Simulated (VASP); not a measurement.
# GaGe3: single point with PBE

Crystal: GaGe3.

```
CELL_PARAMETERS angstrom
0.00000 3.53173 3.53173
3.53173 0.00000 3.53173
3.53173 3.53173 0.00000
ATOMIC_POSITIONS crystal
Ga 0.00000 0.00000 0.00000
Ge 0.25000 0.25000 0.25000
Ge 0.75000 0.75000 0.75000
Ge 0.50000 0.50000 0.50000
```

The cell comes from a database or a generator and needn't be the stable form of this composition.


- Program: VASP 6.6.1
- Task: single point
- Functional: PBE
- Potentials or basis: VASP PAW PBE potentials, release 64 (Ga_d, Ge_d)
- Cutoff: 520 eV
- k mesh: 12 × 12 × 12
- Occupations: gaussian, width 0.1 eV
- Spin: no spin polarisation
- Dipole correction: no
- Further INCAR settings: ALGO = Fast; EDIFF = 1e-07; NBANDS = 36

```
Pressure               : -5.8 GPa
Band gap on the k mesh : none (metal or under the smearing width)
```

Levels at points of the mesh, in eV from the Fermi level:
```tsv
k point	band 24	band 25	band 26	band 27	band 28	band 29	band 30	band 31
(0.00, 0.00, 0.00)	-1.98	-1.32	-1.32	-1.32	-1.02	-1.02	-1.02	0.30
(0.50, 0.00, 0.00)	-4.35	-2.21	-2.21	-1.70	-1.70	1.29	1.30	3.65
(0.50, 0.50, 0.00)	-5.61	-4.19	-4.19	2.20	2.59	2.63	2.63	3.36
```

Run time: 3.4 min on 1 thread of Intel(R) Xeon(R) 6975P-C (Granite Rapids), with other jobs on the host, peak memory 0.36 GiB.
